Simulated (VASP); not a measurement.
# AlV2C: pressure against volume, fitted and tested on a withheld row

System: AlV2C, 4 V, 2 Al and 2 C in the cell, space group P6_3/mmc. From the study “AlV2C: structure and properties in VASP”.

Method: PBE with D2, spin-polarised from an antiferromagnetic start; plane waves and PAW (V_sv, Al, C) (VASP 6.6.1). Settings shared by all rows: PAW datasets (V_sv, Al, C), PAW release PBE 64, 9×9×2 k-mesh, ENCUT 520 eV, ISMEAR -1, SIGMA 0.05 eV, starting moments 2 -2 2 -2 0 0 0 0 μB. The k-sampling is coarse for a metal, so the Fermi level, moments, pressures and the shape of the cell carry errors. Only the typed magnetic starts were tried, so the magnetic ground state may differ and with it the other results. No search among competing phases was made, and a listed structure need not be the one stable at ambient conditions. All values are for a static lattice at zero temperature.

Each row is one run; the cell is scaled evenly and the fractional positions agree within 0.0002.

Computed values, one withheld:

```
volume (Å³/atom)  pressure (GPa)
          11.137           13.66
          11.374            8.56
          11.611               ?
          11.848           -0.07
          12.085           -3.68
          12.322           -7.00
          12.559           -9.99
```

Q: What pressure should the row at volume = 11.611 Å³/atom hold? Fit a suitable law to the other rows.

**Law.** The bulk modulus is B = −dP/d ln V, and it changes with volume, so the pressure is fitted as a parabola in u = ln(V/11.848). In symbols, P = c0 + c1 u + c2 u², with pressure in GPa.

**Fit.** Least squares on 6 rows gives c0 = -0.040118, c1 = -194.701 and c2 = 421.517.

```
volume (Å³/atom)          u  computed     fit  computed − fit
          11.137  -0.061886     13.66  13.624           0.036
          11.374  -0.040829      8.56   8.612          -0.052
          11.848          0     -0.07  -0.040          -0.030
          12.085   0.019806     -3.68  -3.731           0.051
          12.322   0.039227     -7.00  -7.029           0.029
          12.559   0.058278     -9.99  -9.955          -0.035
```

At V = 11.848, where u = 0, the slope gives B = −dP/d ln V = 195 GPa. The fit crosses zero pressure at u = -2.1e-4, V = 11.85 Å³/atom.

Shape and fractional positions are held, so this modulus can lie above that of a cell free to relax.

**Prediction.** At volume = 11.611 Å³/atom, u = -0.020206, so the law predicts 4.066 GPa. The computed value is 4.01 GPa, 0.056 below the prediction (1.4 % of it). The row lies between fitted rows, so this is an interpolation. The miss is 1.4 times the rms residual of the fit, 0.040.

Wall times in the study that this comes from, which may hold more runs than are used here (VASP, SCF, PBE with dispersion, spin-polarised, AlV2C, 8 atoms, k-mesh 9×9×2, cutoff 520 eV): 6 runs, 29 to 38 s each, on 4 MPI ranks of Intel Xeon 6975P-C (Granite Rapids), shared host.

[Lines on the potential files, build, host, timing and source positions are cut from VASP's logs without a mark.]

[Logs are printed without paths, hosts, clocks, repeated set-up lines and the standing remarks that a program may print on its own settings, such as how far it seeks lower states.]

[Hosts, paths, dates, database ids (printed as entryN), source tags and the programs' standing remarks are cut or masked in the printed files.]

[A measured line is paired with the nearest computed mode of its activity, which favours agreement.]

[In band tables of VASP the shares of atoms and orbitals are scaled to a sum of 1 inside the atoms' spheres.]
